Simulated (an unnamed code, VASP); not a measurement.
# Cross-check of BeTe between VASP and the unnamed code, part 2 of 2

Aim: how closely do two programs agree when they are given the same cell, functional and k mesh?

VASP 6.6.1 and the unnamed code.

So far. Step 3 (VASP: band structure, LDA): The run ends at a pressure of 0.84 GPa.

**5. VASP: band structure, r2SCAN**

Level of this step: r2SCAN; plane waves and PAW (Te, Be) (VASP).

The same path points are solved in both programs, so levels can be compared one by one.

INCAR

```
SYSTEM = BeTe
PREC = Accurate
ENCUT = 350
EDIFF = 1E-06
NELM = 100
ISMEAR = 0
SIGMA = 0.03
LREAL = .FALSE.
ALGO = Normal
METAGGA = R2SCAN
LASPH = .TRUE.
NBANDS = 16
LORBIT = 11
LWAVE = .FALSE.
LCHARG = .FALSE.
KPAR = 4
```

POSCAR

```
BeTe
1.0
    0.0000000000      2.7700000000      2.7700000000
    2.7700000000      0.0000000000      2.7700000000
    2.7700000000      2.7700000000      0.0000000000
Te Be
1 1
Direct
    0.7500000000      0.7500000000      0.7500000000
    0.0000000000      0.0000000000      0.0000000000
```

KPOINTS

```
Automatic mesh
0
Gamma
6 6 6
0 0 0
```

KPOINTS_OPT

```
Line mode
10
Line-mode
Reciprocal
  0.00000000   0.00000000   0.00000000 GAMMA
  0.50000000   0.00000000   0.50000000 X

  0.50000000   0.00000000   0.50000000 X
  0.50000000   0.25000000   0.75000000 W

  0.50000000   0.25000000   0.75000000 W
  0.37500000   0.37500000   0.75000000 K

  0.37500000   0.37500000   0.75000000 K
  0.00000000   0.00000000   0.00000000 GAMMA

  0.00000000   0.00000000   0.00000000 GAMMA
  0.50000000   0.50000000   0.50000000 L

  0.50000000   0.50000000   0.50000000 L
  0.62500000   0.25000000   0.62500000 U

  0.62500000   0.25000000   0.62500000 U
  0.50000000   0.25000000   0.75000000 W

  0.50000000   0.25000000   0.75000000 W
  0.50000000   0.50000000   0.50000000 L

  0.50000000   0.50000000   0.50000000 L
  0.37500000   0.37500000   0.75000000 K

  0.62500000   0.25000000   0.62500000 U
  0.50000000   0.00000000   0.50000000 X
```

Potentials, in the order of the species: Te and Be (PBE family, release 64).

The run is started by

```sh
> mpirun -np 4 vasp_std
```

Numbers of over 12 decimals in the logs are rounded to 6 here.

What it wrote:

```text
[banner, memory and clock lines left out]
running    4 mpi-ranks, on    1 nodes
[...]
|                                                                             |
|               ----> ADVICE to this user running VASP <----                  |
|                                                                             |
|     You enforced a specific xc type in the INCAR file but a different       |
|     [... a line on the potential file left out ...]
|     I HOPE YOU KNOW WHAT YOU ARE DOING!                                     |
|                                                                             |

 LDA part: xc-table for (None), standard interpolation
 POSCAR, INCAR and KPOINTS ok, starting setup
[...]
entering main loop
       N       E                     dE             d eps       ncg     rms          rms(c)
DAV:   1    -0.788368726045E+01   -0.78837E+01   -0.26465E+03   512   0.305E+02
DAV:   2    -0.308785548145E+02   -0.22995E+02   -0.21396E+02   688   0.683E+01
[...]
DAV:  11    -0.306380936998E+02   -0.12240E-04   -0.25877E-05   656   0.261E-02    0.312E-02
DAV:  12    -0.306380937955E+02   -0.95633E-07   -0.45518E-07   536   0.339E-03
   1 F= -.30638094E+02 E0= -.30638094E+02  d E =-.638399E-21
 Start KPOINTS_OPT (optional k-point list driver)
k-point batch [1-16\100]
       N       E                     dE             ncg
DAV:   1     0.442473759015E+03   -0.23313E+04      512
DAV:   2     0.768073884206E+02   -0.36567E+03      704
DAV:   3     0.636626871862E+02   -0.13145E+02      672
DAV:   4     0.635375113775E+02   -0.12518E+00      680
DAV:   5     0.635351703106E+02   -0.23411E-02      688
DAV:   6     0.635351101512E+02   -0.60159E-04      672
DAV:   7     0.635351083601E+02   -0.17911E-05      720
DAV:   8     0.635351083155E+02   -0.44594E-07      592
[...]
k-point batch [97-100\100]
       N       E                     dE             ncg
DAV:   1     0.289495042475E+04   -0.92772E+03      128
DAV:   2     0.281048889931E+04   -0.84462E+02      168
DAV:   3     0.280775485696E+04   -0.27340E+01      192
DAV:   4     0.280772332149E+04   -0.31535E-01      144
DAV:   5     0.280772266072E+04   -0.66077E-03      192
DAV:   6     0.280772264257E+04   -0.18152E-04      152
DAV:   7     0.280772264199E+04   -0.57730E-06      192
```

Hardware: 4 MPI ranks of AMD EPYC 7R43 (Zen 3), shared host.

Parts of OUTCAR (step 5):

```text
  Total        1.1936300      1.1936300      1.1936300     -0.0000000     -0.0000000      0.0000000
  in kB       44.9894819     44.9894819     44.9894819     -0.0000000     -0.0000000      0.0000000
  external PRESSURE =      44.9894819 kB  Pullay stress =       0.0000000 kB

 POSITION                                       TOTAL-FORCE (eV/Angst)
 -----------------------------------------------------------------------------------
      4.15500      4.15500      4.15500        -0.000000     -0.000000     -0.000000
      0.00000      0.00000      0.00000         0.000000      0.000000      0.000000
 -----------------------------------------------------------------------------------
    total drift:                               -0.000000     -0.000000     -0.000000

  FREE ENERGIE OF THE ION-ELECTRON SYSTEM (eV)
  ---------------------------------------------------
  free  energy   TOTEN  =       -30.6380937955 eV

  energy  without entropy=      -30.6380937955  energy(sigma->0) =      -30.63809380

[... 2 parts as in an earlier step ...]

[... 1 further part left out ...]
[key lines of the parts left out:]
E-fermi :   5.7079
```

The run ends at a pressure of 4.50 GPa.

**6. The unnamed code: band structure, r2SCAN**

The same cell, functional, mesh and smearing now go to the unnamed code, which takes its cutoff from its data sets.

The cell is taken from a series of VASP runs on this material, whose earlier steps may have relaxed, scaled or displaced it; both programs get it as it stands.

input.yaml

```yaml
crystal:
  lattice:
    - [0.0, 2.77, 2.77]
    - [2.77, 0.0, 2.77]
    - [2.77, 2.77, 0.0]
  atoms:
    - { symbol: Te, position: [0.75, 0.75, 0.75] }
    - { symbol: Be, position: [0.0, 0.0, 0.0] }
hamiltonian:
  xc: r2scan
  pseudopotentials: { kind: paw }
kpoints:
  mp_grid: { grid: [6, 6, 6] }
  band_path:
    path:
      - [0.0, 0.0, 0.0]
      - [0.16667, 0.0, 0.16667]
      - [0.33333, 0.0, 0.33333]
      - [0.5, 0.0, 0.5]
      - [0.5, 0.08333, 0.58333]
      - [0.5, 0.19444, 0.69444]
      - [0.5, 0.25, 0.75]
      - [0.45833, 0.29167, 0.75]
      - [0.40278, 0.34722, 0.75]
      - [0.375, 0.375, 0.75]
      - [0.20833, 0.20833, 0.41667]
      - [0.08333, 0.08333, 0.16667]
      - [0.0, 0.0, 0.0]
      - [0.22222, 0.22222, 0.22222]
      - [0.38889, 0.38889, 0.38889]
      - [0.51389, 0.47222, 0.51389]
      - [0.55556, 0.38889, 0.55556]
      - [0.61111, 0.27778, 0.61111]
      - [0.61111, 0.25, 0.63889]
      - [0.56944, 0.25, 0.68056]
      - [0.51389, 0.25, 0.73611]
      - [0.5, 0.27778, 0.72222]
      - [0.5, 0.38889, 0.61111]
      - [0.5, 0.47222, 0.52778]
      - [0.48611, 0.48611, 0.52778]
      - [0.43056, 0.43056, 0.63889]
      - [0.38889, 0.38889, 0.72222]
      - [0.59722, 0.19444, 0.59722]
      - [0.55556, 0.11111, 0.55556]
      - [0.5, 0.0, 0.5]
    npoints: 1
scf:
  occupations: { method: gaussian, width: 0.03 }
  n_extra_bands: 7
output:
  forces: true
  stress: true
  eigenvalues: true
```

The run is started by

```sh
> dft run input.yaml --threads 2 --pin off --max-ram 4608MiB --backend cpu --events-out ev --progress --plain --runs-dir out
```

What it wrote:

```text
[...]
Crystal: 2 atoms, lattice volume = 42.508 Å³
Basis set: ecut = 500 eV, 1067 PW (Γ), exchange–correlation on 120×120×120 points (64 copies of the dense FFT grid, shifted against one another)
Bands: 16, of which v1, the nominal top of the filled ones, is band 9 counted from 1 (8 counted from 0)
Symmetry: 24 space group operations
[...]
k-point 0: bands = [... 5 lower, -5.2044, 7.9406, 7.9406, 7.9406, 11.9132, 11.9132, 11.9132, 12.8320, ... 3 higher]
  k-point 1: bands = [... 5 lower, -4.9087, 5.8054, 7.5184, 7.5184, 11.9906, 12.5184, 12.5184, 14.6807, ... 3 higher]
  k-point 2: bands = [... 5 lower, -4.1571, 3.0781, 6.9171, 6.9171, 11.7366, 12.9955, 12.9955, 16.4855, ... 3 higher]
  k-point 15: bands = [... 5 lower, -3.0113, 2.6873, 4.1878, 4.5221, 12.0567, 12.6231, 16.1294, 16.3869, ... 3 higher]
[key lines of the parts left out:]
SCF converged after 6 iterations
Free energy (F): -7089.049264 eV
Fermi energy:    9.048621 eV
P = ⅓ Tr σ = 4.2592 GPa (42.592 kbar)
```

Run time: 1.8 s. Hardware: 2 threads of Intel Xeon 6975P-C (Granite Rapids), shared host; peak memory 0.45 GiB; 3 s of CPU time.

**7. Differences**

What differs besides the data sets and the points named for the pairs above, as far as they apply: VASP keeps PBE cores, the unnamed code makes them for the functional; the cutoff is 500 eV in the unnamed code and 350 eV in VASP. Total energies have different zeros and are not compared.

The two programs side by side:

| quantity | unnamed code | VASP | difference |
| --- | --- | --- | --- |
| pressure (GPa) | 4.26 | 4.50 | -0.24 |
| gap over the path points (eV) | 2.216 | 2.205 | +0.011 |

Levels at points of the path, from each program's valence-band top (eV; 3 filled, then empty):

| k (reciprocal lattice) | unnamed code | VASP |
| --- | --- | --- |
| 0.000 0.000 0.000 | 0.00 0.00 0.00 3.97 3.97 3.97 | 0.00 0.00 0.00 3.96 3.96 3.96 |
| 0.167 0.000 0.167 | -1.75 -1.13 -1.13 3.35 5.71 5.71 | -1.75 -1.13 -1.13 3.34 5.68 5.68 |
| 0.333 0.000 0.333 | -4.31 -2.45 -2.45 2.53 3.82 8.71 | -4.31 -2.46 -2.46 2.52 3.81 8.67 |
| 0.500 0.000 0.500 | -5.62 -2.94 -2.94 2.22 2.92 10.94 | -5.63 -2.95 -2.95 2.21 2.91 10.89 |
| 0.500 0.083 0.583 | -5.52 -3.20 -3.12 2.75 3.42 10.16 | -5.53 -3.21 -3.12 2.74 3.41 10.14 |
| 0.500 0.194 0.694 | -5.15 -3.92 -3.49 4.69 5.20 7.47 | -5.16 -3.93 -3.50 4.68 5.18 7.46 |
| 0.500 0.250 0.750 | -5.03 -4.10 -3.55 5.72 6.05 6.33 | -5.04 -4.11 -3.56 5.70 6.02 6.32 |
| 0.458 0.292 0.750 | -5.10 -4.15 -3.28 4.59 5.95 7.13 | -5.10 -4.16 -3.28 4.58 5.93 7.11 |
| 0.403 0.347 0.750 | -5.21 -4.28 -2.61 3.21 5.81 8.42 | -5.22 -4.29 -2.62 3.20 5.79 8.39 |
| 0.375 0.375 0.750 | -5.23 -4.29 -2.48 3.00 5.79 8.76 | -5.24 -4.30 -2.49 2.99 5.77 8.72 |

Among the levels compared at these points, filled levels agree within 10 meV and empty ones within 50 meV.

**8. The unnamed code: dielectric response, LDA**

The response to a field tests empty states and converges slowly with the mesh.

The cell is taken from a series of VASP runs on this material, whose earlier steps may have relaxed, scaled or displaced it; both programs get it as it stands.

input.yaml

```yaml
crystal:
  lattice:
    - [0.0, 2.77, 2.77]
    - [2.77, 0.0, 2.77]
    - [2.77, 2.77, 0.0]
  atoms:
    - { symbol: Te, position: [0.75, 0.75, 0.75] }
    - { symbol: Be, position: [0.0, 0.0, 0.0] }
hamiltonian:
  xc: lda
  pseudopotentials: { kind: paw }
kpoints:
  mp_grid: { grid: [8, 8, 8] }
scf:
  occupations: { method: fixed }
dielectric:
  method: response
```

What it wrote:

```text
[...]
Crystal: 2 atoms, lattice volume = 42.508 Å³
Basis set: ecut = 420 eV, 869 PW (Γ), exchange–correlation on 54×54×54 points (8 copies of the dense FFT grid, shifted against one another)
Bands: 13, of which v1, the nominal top of the filled ones, is band 9 counted from 1 (8 counted from 0)
Symmetry: 24 space group operations
k-points: 95 of 512 (irreducible under 4 space group operations, time reversal used)
[...]
site 0:
        -1.23355   -0.00000   -0.00000
         0.00000   -1.23355    0.00000
        -0.00000    0.00000   -1.23355
    site 1:
         1.23355    0.00000    0.00000
        -0.00000    1.23355   -0.00000
         0.00000   -0.00000    1.23355
  Z* charge neutrality: 1.842e-4 e pre-enforcement
  solved inside a basis spanned on kpoints, on 8×8×8 k-points, its susceptibility summed on 12×12×12: ε∞ is read to err by 2.0e-2, Z* by 1.7e-2 e (field_mesh: kpoints solves on kpoints); Z* is corrected for what the basis lacks
[key lines of the parts left out:]
SCF converged after 7 iterations
Free energy (F): -6916.150891 eV
Fermi energy:    7.822989 eV
```

It took 14 s on 2 threads; peak memory 0.49 GiB; 25 s of CPU time.

**9. VASP: dielectric response, LDA**

The same cell, functional (in two slightly different forms) and mesh now go to VASP, with its own data sets and cutoff.

INCAR

```
SYSTEM = BeTe
PREC = Accurate
ENCUT = 350
EDIFF = 1E-08
NELM = 100
ISMEAR = 0
SIGMA = 0.01
LREAL = .FALSE.
ALGO = Normal
GGA = CA
NBANDS = 10
LORBIT = 11
LWAVE = .FALSE.
LCHARG = .FALSE.
KPAR = 4
LEPSILON = .TRUE.
```

POSCAR is that of step 5.

KPOINTS

```
Automatic mesh
0
Gamma
8 8 8
0 0 0
```

PAW data sets: Te and Be (LDA family, release 64).

The run is started by

```sh
> mpirun -np 4 vasp_std
```

What it wrote:

```text
[... set-up lines as in an earlier step ...]
 entering main loop
       N       E                     dE             d eps       ncg     rms          rms(c)
DAV:   1     0.141758512911E+02    0.14176E+02   -0.26204E+03   580   0.468E+02
DAV:   2    -0.813412082892E+01   -0.22310E+02   -0.21720E+02   760   0.797E+01
DAV:   3    -0.894216331125E+01   -0.80804E+00   -0.80654E+00   760   0.174E+01
DAV:   4    -0.894922861240E+01   -0.70653E-02   -0.70650E-02   700   0.184E+00
[...]
DAV:  11    -0.872435758153E+01    0.16367E-06   -0.87169E-07   740   0.580E-03    0.966E-03
DAV:  12    -0.872435769089E+01   -0.10936E-06   -0.16357E-07   646   0.271E-03    0.274E-03
DAV:  13    -0.872435768859E+01    0.22938E-08   -0.11031E-08   556   0.484E-04
   1 F= -.87243577E+01 E0= -.87243577E+01  d E =-.155994E-57
 Linear response reoptimize wavefunctions to high precision
DAV:   1    -0.872435768850E+01    0.97145E-10   -0.58379E-10   496   0.155E-04
 Linear response G [H, r] |phi>, progress :
  Direction:   1
       N       E                     dE             d eps       ncg     rms
[...]
RMM:  11    -0.845425494868E+00    0.24185E-06    0.58311E-07  2020   0.589E-05    0.126E-05
RMM:  12    -0.845425519036E+00   -0.24168E-07   -0.70099E-07  1488   0.556E-05    0.672E-06
 change of polarisation eV/A/(eV/A) component  2 :     0.424     1.565     0.207
 dielectric tensor                  component  2 :     1.805     7.661     0.879
 Linear response to external field, progress :
  Direction:   3
       N       E                     dE             d eps       ncg     rms          rms(c)
RMM:   1    -0.844755687731E+00   -0.84476E+00   -0.30388E+00  4288   0.299E+00
RMM:   2    -0.850213168634E+00   -0.54575E-02   -0.11346E-02  3173   0.533E-01    0.200E+00
RMM:   3    -0.810639419625E+00    0.39574E-01   -0.25224E-02  3168   0.736E-01    0.108E+00
RMM:   4    -0.835759230799E+00   -0.25120E-01   -0.26730E-02  3190   0.780E-01    0.120E-01
[...]
RMM:  10    -0.845425157871E+00    0.82491E-06    0.43368E-07  3022   0.113E-04    0.658E-05
RMM:  11    -0.845425549449E+00   -0.39158E-06    0.12665E-06  2056   0.650E-05    0.125E-05
RMM:  12    -0.845425043954E+00    0.50550E-06    0.58962E-07  1467   0.617E-05    0.630E-06
 change of polarisation eV/A/(eV/A) component  3 :     0.326     0.361     1.565
 dielectric tensor                  component  3 :     1.388     1.536     7.661
 Born effective charges drift removed
```

From OUTCAR (step 9):

```text
  Total        0.2091882      0.2091882      0.2091882      0.0000000      0.0000000     -0.0000000
  in kB        7.8845770      7.8845770      7.8845770      0.0000000      0.0000000     -0.0000000
  external PRESSURE =       7.8845770 kB  Pullay stress =       0.0000000 kB

 MACROSCOPIC STATIC DIELECTRIC TENSOR (including local field effects in DFT)
 ------------------------------------------------------
           7.661290     0.000000     0.000000
           0.000000     7.661290     0.000000
           0.000000     0.000000     7.661290
 ------------------------------------------------------

[... 2 parts as in an earlier step ...]

[... 1 further part left out ...]
```

Energies printed during the response cycles are not total energies of the cell.

**10. Comparison**

What differs besides the data sets and the points named for the pairs above, as far as they apply: VASP's response is taken on the typed mesh, the unnamed code refines its own for the field response alone. Total energies have different zeros and are not compared.

Both answers:

| quantity | unnamed code | VASP | difference |
| --- | --- | --- | --- |
| ε∞ xx | 7.51 | 7.66 | -1.94 % |
| ε∞ yy | 7.51 | 7.66 | -1.94 % |
| ε∞ zz | 7.51 | 7.66 | -1.94 % |
| Born charge of Te1 (mean of the diagonal) (e) | -1.23 | -1.23 | -0.01 |
| Born charge of Be2 (mean of the diagonal) (e) | 1.23 | 1.23 | +0.01 |

**11. What came out**

* difference in gap over the path points (band structure, LDA): 0.020 eV
* difference in gap over the path points (band structure, r2SCAN): 0.011 eV
* difference in ε∞ xx (dielectric response, LDA): -1.9 %

**Reading.** The difference in ε∞ xx is -1.9 % (dielectric response, LDA), within the 5 % picked in this series as the mark of a large difference. 2 further runs of this series are not shown here. How closely two codes agree says nothing of how well the functional describes the real material.

[Lines on the potential files, build, host, timing and source positions are cut from VASP's logs without a mark.]

[Logs are printed without paths, hosts, clocks, repeated set-up lines and the standing remarks that a program may print on its own settings, such as how far it seeks lower states.]

[Hosts, paths, dates, database ids (printed as entryN), source tags and the programs' standing remarks are cut or masked in the printed files.]
